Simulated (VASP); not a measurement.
**Which magnetic order does Mn2Ga2S5 take?**

Is Mn2Ga2S5 a ferromagnet or an antiferromagnet at this level? The start is a computed cell from the Materials Project.

Program: VASP 6.6.1. Level of theory: PBE, DFT+U (Mn d 4 eV), spin-polarised, from parallel moments; plane waves and PAW (Mn_pv, Ga_d, S), in the first sound run; inputs show where later runs differ. Results are calculated unless marked as measured.

### Step 1. Starting point

The structure is trigonal, space group P-3m1 (No. 164). The conventional cell has a = 3.728 Å, b = 3.728 Å, c = 15.333 Å, α = 90.00°, β = 90.00°, γ = 120.00°. Nearest to Mn lie 6 S at 2.52 to 2.63 Å. Nearest to Ga lie 4 S at 2.23 to 2.38 Å. S has 6 Mn at 2.63 Å nearest. Nearest to S lie 1 Ga at 2.23 Å and 3 Mn at 2.52 Å. S has 3 Ga at 2.38 Å nearest. Farther neighbours and most contacts between anions are not listed.

### Step 2. Magnetic order, 9 atoms, start order ferro

Each run starts from other signs of the moments at the same geometry and cutoff; gentle mixing helps it keep them. Any wave vector in a name is a fraction of the reciprocal vectors of the first cell as typed.

Contents of INCAR:

```
SYSTEM = Mn2Ga2S5
PREC = Normal
ENCUT = 350
EDIFF = 1E-06
NELM = 150
ISMEAR = -1
SIGMA = 0.02
LREAL = .FALSE.
ALGO = Normal
GGA = PE
NBANDS = 50
ISPIN = 2
MAGMOM = 4.5 4.5 0 0 0 0 0 0 0
LDAU = .TRUE.
LDAUTYPE = 2
LDAUL = 2 -1 -1
LDAUU = 4 0 0
LDAUJ = 0 0 0
LDAUPRINT = 1
LASPH = .TRUE.
LMAXMIX = 4
LORBIT = 11
LWAVE = .FALSE.
LCHARG = .TRUE.
KPAR = 4
AMIX = 0.2
BMIX = 1E-04
AMIX_MAG = 0.8
BMIX_MAG = 1E-04
```

Contents of POSCAR:

```
Mn2Ga2S5
1.0
    3.7279544901      0.0000000000      0.0000000000
   -1.8639772451      3.2285032926      0.0000000000
    0.0000000000      0.0000000000     15.3334560000
Mn Ga S
2 2 5
Direct
    0.3333333300      0.6666666700      0.4018990000
    0.6666666700      0.3333333300      0.5981010000
    0.3333333300      0.6666666700      0.8286040000
    0.6666666700      0.3333333300      0.1713960000
    0.0000000000      0.0000000000      0.5000000000
    0.3333333300      0.6666666700      0.6831100000
    0.6666666700      0.3333333300      0.3168900000
    0.3333333300      0.6666666700      0.1058920000
    0.6666666700      0.3333333300      0.8941080000
```

Contents of KPOINTS:

```
Automatic mesh
0
Gamma
8 8 2
0 0 0
```

Potentials, in the order of the species: Mn_pv, Ga_d and S (PBE family, release 64).

Command:

```console
> mpirun -np 4 vasp_std
```

Log:

```text
[banner, memory and clock lines left out]
running    4 mpi-ranks, on    1 nodes
 distrk:  each k-point on    1 cores,    4 groups
 distr:  one band on    1 cores,    1 groups

 POSCAR found type information on POSCAR MnGaS
 POSCAR found :  3 types and       9 ions
 LDA part: xc-table for (Slater+PW92), standard interpolation
 POSCAR, INCAR and KPOINTS ok, starting setup
 FFT: planning ... GRIDC
 FFT: planning ... GRID_SOFT
 FFT: planning ... GRID
 WAVECAR not read
 entering main loop
       N       E                     dE             d eps       ncg     rms          rms(c)
DAV:   1     0.773674950711E+03    0.77367E+03   -0.32771E+04  4770   0.163E+03
DAV:   2     0.753421423224E+02   -0.69833E+03   -0.66296E+03  4272   0.502E+02
DAV:   3    -0.400228291935E+02   -0.11536E+03   -0.11152E+03  4996   0.165E+02
DAV:   4    -0.474790331607E+02   -0.74562E+01   -0.74049E+01  4986   0.446E+01
DAV:   5    -0.477738497354E+02   -0.29482E+00   -0.29385E+00  5432   0.854E+00    0.201E+01
DAV:   6    -0.478090488294E+02   -0.35199E-01   -0.97830E+00  5136   0.249E+01    0.176E+01
DAV:   7    -0.475215819028E+02    0.28747E+00   -0.31563E+00  5958   0.146E+01    0.143E+01
DAV:   8    -0.475132286683E+02    0.83532E-02   -0.22417E+00  5334   0.966E+00    0.997E+00
DAV:   9    -0.475177266485E+02   -0.44980E-02   -0.11028E+00  5150   0.799E+00    0.511E+00
DAV:  10    -0.475019830011E+02    0.15744E-01   -0.15596E-01  4642   0.273E+00    0.211E+00
DAV:  11    -0.474933605759E+02    0.86224E-02   -0.55179E-02  5486   0.154E+00    0.698E-01
DAV:  12    -0.474887878541E+02    0.45727E-02   -0.40341E-02  5118   0.121E+00    0.469E-01
DAV:  13    -0.474881496362E+02    0.63822E-03   -0.15820E-02  4856   0.828E-01    0.281E-01
DAV:  14    -0.474883619194E+02   -0.21228E-03   -0.22531E-03  4588   0.267E-01    0.206E-01
DAV:  15    -0.474884071752E+02   -0.45256E-04   -0.23452E-04  6118   0.725E-02    0.134E-01
DAV:  16    -0.474884303888E+02   -0.23214E-04   -0.37825E-05  5030   0.399E-02    0.475E-02
DAV:  17    -0.474884359245E+02   -0.55357E-05   -0.28349E-05  4632   0.313E-02    0.254E-02
DAV:  18    -0.474884363044E+02   -0.37990E-06   -0.64293E-06  4144   0.119E-02
   1 F= -.47488436E+02 E0= -.47488312E+02  d E =-.248950E-03  mag=     9.9979
```

Run time: 33 s. Hardware: 4 MPI ranks of Intel Xeon 6975P-C (Granite Rapids), shared host; peak memory 1.1 GiB; 2.1 min of CPU time.

The logs omit lines about the potential files and the build; timing stands in the text.

Parts of OUTCAR (step 2):

```text
ion  position               nearest neighbor table
   1  0.333  0.667  0.402-   7 2.52   7 2.52   7 2.52   5 2.63   5 2.63   5 2.63
   2  0.667  0.333  0.598-   6 2.52   6 2.52   6 2.52   5 2.63   5 2.63   5 2.63
   3  0.333  0.667  0.829-   6 2.23   9 2.38   9 2.38   9 2.38
   4  0.667  0.333  0.171-   7 2.23   8 2.38   8 2.38   8 2.38
   5  0.000  0.000  0.500-   1 2.63   2 2.63   2 2.63   1 2.63   2 2.63   1 2.63
   6  0.333  0.667  0.683-   3 2.23   2 2.52   2 2.52   2 2.52
   7  0.667  0.333  0.317-   4 2.23   1 2.52   1 2.52   1 2.52
   8  0.333  0.667  0.106-   4 2.38   4 2.38   4 2.38
   9  0.667  0.333  0.894-   3 2.38   3 2.38   3 2.38

  LATTYP: Found a hexagonal cell.
 ALAT       =     3.7279544901
 C/A-ratio  =     4.1131017132

 Subroutine GETGRP returns: Found 12 space group operations
 (whereof 12 operations were pure point group operations)

The static configuration has the point symmetry D_3d.

 Found     20 irreducible k-points:

   k-points           NKPTS =     20   k-points in BZ     NKDIM =     20   number of bands    NBANDS=     50

   dimension x,y,z NGX =    18 NGY =   18 NGZ =   70
   dimension x,y,z NGXF=    36 NGYF=   36 NGZF=  140

   ENCUT  =  350.0 eV  25.72 Ry    5.07 a.u.   5.69  5.69 23.39*2*pi/ulx,y,z

   NELECT =      82.0000    total number of electrons

 k-points in reciprocal lattice and weights: Automatic mesh
   0.00000000  0.00000000  0.00000000       0.008
   0.12500000  0.00000000  0.00000000       0.047
   0.25000000  0.00000000  0.00000000       0.047
   0.37500000 -0.00000000  0.00000000       0.047
   0.50000000  0.00000000  0.00000000       0.023
   0.12500000  0.12500000  0.00000000       0.047
   0.25000000  0.12500000  0.00000000       0.094
   0.37500000  0.12500000  0.00000000       0.094
   0.25000000  0.25000000  0.00000000       0.047
[...]
0.25000000  0.25000000  0.50000000       0.047
   0.37500000  0.25000000  0.50000000       0.047

atom =   1  type =  1  l = 2

 onsite density matrix

spin component  1

  0.9368  0.0000  0.0000  0.0103  0.0000
  0.0000  0.9476  0.0000 -0.0000  0.0103
  0.0000  0.0000  0.9286  0.0000  0.0000
  0.0103 -0.0000  0.0000  0.9476 -0.0000
  0.0000  0.0103  0.0000 -0.0000  0.9368

spin component  2

  0.0403  0.0000  0.0000  0.0340 -0.0000
  0.0000  0.0626  0.0000 -0.0000  0.0340
  0.0000  0.0000  0.0123  0.0000  0.0000
  0.0340 -0.0000  0.0000  0.0626 -0.0000
 -0.0000  0.0340  0.0000 -0.0000  0.0403

 occupancies and eigenvectors

  o =  0.0123  v =  0.0000  0.0000  0.0000  0.0000  0.0000 -0.0000  0.0000  1.0000  0.0000 -0.0000      0.0000  0.0000  0.0000  0.0000  0.0000  0.0000  0.0000  0.0000  0.0000  0.0000
  o =  0.0157  v =  0.0000  0.0000  0.0000  0.0000  0.0000 -0.6741  0.3252 -0.0000  0.4883 -0.4488      0.0000  0.0000  0.0000  0.0000  0.0000  0.0000  0.0000  0.0000  0.0000  0.0000
  o =  0.0157  v =  0.0000  0.0000  0.0000  0.0000  0.0000  0.4488  0.4883  0.0000 -0.3252 -0.6741      0.0000  0.0000  0.0000  0.0000  0.0000  0.0000  0.0000  0.0000  0.0000  0.0000
  o =  0.0872  v =  0.0000  0.0000  0.0000  0.0000  0.0000 -0.4890 -0.4474 -0.0000 -0.6750 -0.3241      0.0000  0.0000  0.0000  0.0000  0.0000  0.0000  0.0000  0.0000  0.0000  0.0000
  o =  0.0872  v =  0.0000  0.0000  0.0000  0.0000  0.0000  0.3241 -0.6750  0.0000  0.4474 -0.4890      0.0000  0.0000  0.0000  0.0000  0.0000  0.0000  0.0000  0.0000  0.0000  0.0000
  o =  0.9286  v = -0.0000  0.0000  1.0000  0.0000 -0.0000  0.0000  0.0000  0.0000  0.0000  0.0000      0.0000  0.0000  0.0000  0.0000  0.0000  0.0000  0.0000  0.0000  0.0000  0.0000
  o =  0.9306  v = -0.7134  0.2857 -0.0000  0.4310 -0.4730  0.0000  0.0000  0.0000  0.0000  0.0000      0.0000  0.0000  0.0000  0.0000  0.0000  0.0000  0.0000  0.0000  0.0000  0.0000
  o =  0.9306  v =  0.4730  0.4310  0.0000 -0.2857 -0.7134  0.0000  0.0000  0.0000  0.0000  0.0000      0.0000  0.0000  0.0000  0.0000  0.0000  0.0000  0.0000  0.0000  0.0000  0.0000
  o =  0.9538  v = -0.4310 -0.4730 -0.0000 -0.7134 -0.2857  0.0000  0.0000  0.0000  0.0000  0.0000      0.0000  0.0000  0.0000  0.0000  0.0000  0.0000  0.0000  0.0000  0.0000  0.0000
  o =  0.9538  v =  0.2857 -0.7134  0.0000  0.4730 -0.4310  0.0000  0.0000  0.0000  0.0000  0.0000      0.0000  0.0000  0.0000  0.0000  0.0000  0.0000  0.0000  0.0000  0.0000  0.0000

atom =   2  type =  1  l = 2

 onsite density matrix

spin component  1

spin component  2

 occupancies and eigenvectors

  o =  0.0123  v =  0.0000  0.0000  0.0000  0.0000  0.0000 -0.0000  0.0000  1.0000  0.0000 -0.0000      0.0000  0.0000  0.0000  0.0000  0.0000  0.0000  0.0000  0.0000  0.0000  0.0000
  o =  0.0157  v =  0.0000  0.0000  0.0000  0.0000  0.0000 -0.6747  0.3245 -0.0000  0.4888 -0.4479      0.0000  0.0000  0.0000  0.0000  0.0000  0.0000  0.0000  0.0000  0.0000  0.0000
  o =  0.0157  v =  0.0000  0.0000  0.0000  0.0000  0.0000  0.4479  0.4888  0.0000 -0.3245 -0.6747      0.0000  0.0000  0.0000  0.0000  0.0000  0.0000  0.0000  0.0000  0.0000  0.0000
  o =  0.0872  v =  0.0000  0.0000  0.0000  0.0000  0.0000 -0.4889 -0.4476 -0.0000 -0.6749 -0.3242      0.0000  0.0000  0.0000  0.0000  0.0000  0.0000  0.0000  0.0000  0.0000  0.0000
  o =  0.0872  v =  0.0000  0.0000  0.0000  0.0000  0.0000  0.3242 -0.6749  0.0000  0.4476 -0.4889      0.0000  0.0000  0.0000  0.0000  0.0000  0.0000  0.0000  0.0000  0.0000  0.0000
  o =  0.9286  v = -0.0000  0.0000  1.0000  0.0000 -0.0000  0.0000  0.0000  0.0000  0.0000  0.0000      0.0000  0.0000  0.0000  0.0000  0.0000  0.0000  0.0000  0.0000  0.0000  0.0000
  o =  0.9306  v = -0.7134  0.2857 -0.0000  0.4310 -0.4729  0.0000  0.0000  0.0000  0.0000  0.0000      0.0000  0.0000  0.0000  0.0000  0.0000  0.0000  0.0000  0.0000  0.0000  0.0000
  o =  0.9306  v =  0.4729  0.4310  0.0000 -0.2857 -0.7134  0.0000  0.0000  0.0000  0.0000  0.0000      0.0000  0.0000  0.0000  0.0000  0.0000  0.0000  0.0000  0.0000  0.0000  0.0000
  o =  0.9538  v = -0.4310 -0.4730 -0.0000 -0.7134 -0.2857  0.0000  0.0000  0.0000  0.0000  0.0000      0.0000  0.0000  0.0000  0.0000  0.0000  0.0000  0.0000  0.0000  0.0000  0.0000
  o =  0.9538  v =  0.2857 -0.7134  0.0000  0.4730 -0.4310  0.0000  0.0000  0.0000  0.0000  0.0000      0.0000  0.0000  0.0000  0.0000  0.0000  0.0000  0.0000  0.0000  0.0000  0.0000

 average (electrostatic) potential at core
       1 -69.7008       2 -69.7008       3 -66.4856       4 -66.4856       5 -86.0187
       6 -86.3642       7 -86.3642       8 -87.6498       9 -87.6498

 E-fermi :   5.0511

 spin component 1
 k-point     1 :       0.0000    0.0000    0.0000
  band No.  band energies     occupation
    ...
     42       3.7766      1.00000
     43       4.3288      1.00000
     44       4.3288      1.00000
     45       4.9808      0.97102
     46       4.9809      0.97099
     47       5.1100      0.04995
     48       5.6277      0.00000
     49       8.0062      0.00000
     50       8.6964      0.00000

 k-point     2 :       0.1250    0.0000    0.0000
  band No.  band energies     occupation
    ...
     42       3.6176      1.00000
     43       3.8220      1.00000
     44       4.2130      1.00000
     45       4.3827      1.00000
     46       4.9365      0.99677
     47       5.9249      0.00000
     48       6.2669      0.00000
     49       8.3849      0.00000
     50       8.5491      0.00000

 k-point     3 :       0.2500    0.0000    0.0000
  band No.  band energies     occupation
    ...
     42       3.1460      1.00000
     43       3.3684      1.00000
     44       3.7231      1.00000
     45       3.9518      1.00000
     46       4.9021      0.99942
     47       6.3875      0.00000
     48       6.4796      0.00000
     49       7.8074      0.00000
     50       8.2549      0.00000

 k-point     4 :       0.3750   -0.0000    0.0000
  band No.  band energies     occupation
    ...
     42       2.5867      1.00000
     43       2.7709      1.00000
     44       3.6904      1.00000
     45       4.0103      1.00000
     46       4.9092      0.99917
     47       5.9870      0.00000
     48       6.2840      0.00000
     49       7.0925      0.00000
     50       7.7810      0.00000

 k-point     5 :       0.5000    0.0000    0.0000
  band No.  band energies     occupation
    ...
     42       2.3084      1.00000
     43       2.3539      1.00000
     44       3.5775      1.00000
     45       4.2391      1.00000
     46       4.9165      0.99880
     47       5.7758      0.00000
     48       6.1966      0.00000
     49       6.8068      0.00000
     50       7.4515      0.00000

 k-point     6 :       0.1250    0.1250    0.0000
  band No.  band energies     occupation
    ...
     42       3.1556      1.00000
     43       3.2570      1.00000
     44       4.0354      1.00000
     45       4.2674      1.00000
     46       4.5019      1.00000
     47       6.6588      0.00000
     48       6.8329      0.00000
     49       8.0652      0.00000
     50       8.4261      0.00000

  Total        2.0831491      2.0831491      1.5104555     -0.0000000      0.0000000     -0.0000000
  in kB       18.0850226     18.0850226     13.1131376     -0.0000000      0.0000000     -0.0000000
  external PRESSURE =      16.4277276 kB  Pullay stress =       0.0000000 kB

  energy-cutoff  :      350.00
  volume of cell :      184.55
      direct lattice vectors                 reciprocal lattice vectors
     3.727954490  0.000000000  0.000000000     0.268243618  0.154870525  0.000000000
    -1.863977245  3.228503293  0.000000000     0.000000000  0.309741050  0.000000000
     0.000000000  0.000000000 15.333456000     0.000000000  0.000000000  0.065216870

 POSITION                                       TOTAL-FORCE (eV/Angst)
 -----------------------------------------------------------------------------------
     -0.00000      2.15234      6.16250        -0.000000      0.000000      0.089536
      1.86398      1.07617      9.17096        -0.000000     -0.000000     -0.089536
     -0.00000      2.15234     12.70536         0.000000      0.000000     -0.264227
      1.86398      1.07617      2.62809         0.000000     -0.000000      0.264227
      0.00000      0.00000      7.66673        -0.000000     -0.000000      0.000000
     -0.00000      2.15234     10.47444        -0.000000      0.000000      0.610452
      1.86398      1.07617      4.85902        -0.000000     -0.000000     -0.610452
     -0.00000      2.15234      1.62369         0.000000     -0.000000      0.021210
      1.86398      1.07617     13.70977         0.000000     -0.000000     -0.021210
 -----------------------------------------------------------------------------------
    total drift:                                0.000000     -0.000000      0.000000

  FREE ENERGIE OF THE ION-ELECTRON SYSTEM (eV)
  ---------------------------------------------------
  free  energy   TOTEN  =       -47.4884363044 eV

  energy  without entropy=      -47.4881873541  energy(sigma->0) =      -47.48831183

 total charge
# of ion       s       p       d       tot
------------------------------------------
    1        0.227   6.186   4.897  11.310
    2        0.227   6.186   4.897  11.310
    3        0.828   0.722  10.043  11.593
    4        0.828   0.722  10.043  11.593
    5        1.324   2.447   0.000   3.772
    6        1.327   2.450   0.000   3.777
    7        1.327   2.450   0.000   3.777
    8        1.344   2.363   0.000   3.707
    9        1.344   2.363   0.000   3.707
--------------------------------------------------
tot          8.775  25.891  29.880  64.545

 magnetization (x)
# of ion       s       p       d       tot
------------------------------------------
    1        0.042   0.036   4.469   4.547
    2        0.042   0.036   4.469   4.547
    3        0.012   0.009   0.003   0.024
    4        0.012   0.009   0.003   0.024
    5        0.020   0.049   0.000   0.069
    6        0.014   0.020   0.000   0.035
    7        0.014   0.020   0.000   0.035
    8        0.001   0.016   0.000   0.017
    9        0.001   0.016   0.000   0.017
--------------------------------------------------
tot          0.159   0.212   8.944   9.315

[... 6 further parts left out ...]
```

The magnetic state follows from one typed start and may not be the lowest. The gap is read on the k-mesh alone, so it is an upper bound where the band edges lie off the mesh.

Numbers from this step:

* electronic cycles: 18
* electrons: 82
* free energy (TOTEN): -47.49 eV
* energy at zero smearing: -47.49 eV
* Fermi energy: 5.051 eV
* moment of the cell, from the last line of the log: 9.998 μB
* metallic: no
* gap on the k-mesh: 0.1078 eV
* least direct gap on the k-mesh: 0.1078 eV

Spin moment in the PAW sphere by atom:

```csv
atom,spin moment in the PAW sphere (μB)
Mn1,4.55
Mn2,4.55
Ga3,0.02
Ga4,0.02
S5,0.07
S6,0.04
S7,0.04
S8,0.02
S9,0.02
```

Force by atom:

```csv
atom,x (eV/Å),y (eV/Å),z (eV/Å),size
Mn1,0.000,0.000,0.090,0.090
Mn2,0.000,0.000,-0.090,0.090
Ga3,0.000,0.000,-0.264,0.264
Ga4,0.000,0.000,0.264,0.264
S5,0.000,0.000,0.000,0.000
S6,0.000,0.000,0.610,0.610
S7,0.000,0.000,-0.610,0.610
S8,0.000,0.000,0.021,0.021
S9,0.000,0.000,-0.021,0.021
```

Spin density in the ac plane at fractional y = 0.333, with atoms of Mn and Ga and S within 0.2 Å of it.

Ten even steps from '0' (0.0 e/Å³) to '9' (6.0 e/Å³), each cell a mean:
```
00000000000000
00000000000000
00000000000000
00000000000000
00000000000000
00000000000000
00000000000000
00000000000000
00000000122000
00000002698300
00000000122000
00000000000000
00000000000000
00000000000000
00000000000000
00000000000000
00000000000000
00000000000000
00000000000000
00000000000000
00000000000000
00000000000000
00000000000000
00000000000000
```
Columns run along a (3.7 Å), rows up along c (15.3 Å). Atoms in or near the plane, at fractional coordinates: Mn at (0.67, 0.60), Ga at (0.67, 0.17), S at (0.67, 0.32), S at (0.67, 0.89).

Valence density in the ac plane at fractional y = 0.333, with atoms of Mn and Ga and S within 0.2 Å of it. It is the smooth field of the valence electrons, not physical close to the nuclei.

Ten steps, logarithmic in the rise over the least value, from '_' (0 e/Å³) to '@' (15 e/Å³), each cell a mean:
```
____________....::::::....__
..________..----========--::
::........::--==--::--====--
::........::----======----::
............................
__......____________________
....::......______________..
::::::::::..................
....::......::==**##**++--::
............--##@@@@@@%%++::
............::==**##**++::..
::::::::::..................
::::::::::....____________..
....::::....______________..
..............::::::::::....
..........::--==========--::
....____..::--====::--====--
..________..::--======--::::
__________..::--++++++==::..
............==**%%@@@@##++::
::::::::::::--++##%%##**--::
::::::::::........::........
..........__________________
____________________________
```
Columns run along a (3.7 Å), rows up along c (15.3 Å). Atoms in or near the plane, at fractional coordinates: Mn at (0.67, 0.60), Ga at (0.67, 0.17), S at (0.67, 0.32), S at (0.67, 0.89).

The largest moment at the end is 4.55 μB, and the moments of the cell sum to 10.00 μB.

(Part 1 of 3 ends here.)

[Lines on the potential files, build, host, timing and source positions are cut from VASP's logs without a mark.]

[Logs are printed without paths, hosts, clocks, repeated set-up lines and the standing remarks that a program may print on its own settings, such as how far it seeks lower states.]

[Hosts, paths, dates, database ids (printed as entryN), source tags and the programs' standing remarks are cut or masked in the printed files.]

[Runs that stopped without an error message from VASP are left out.]

[In band tables of VASP the shares of atoms and orbitals are scaled to a sum of 1 inside the atoms' spheres.]
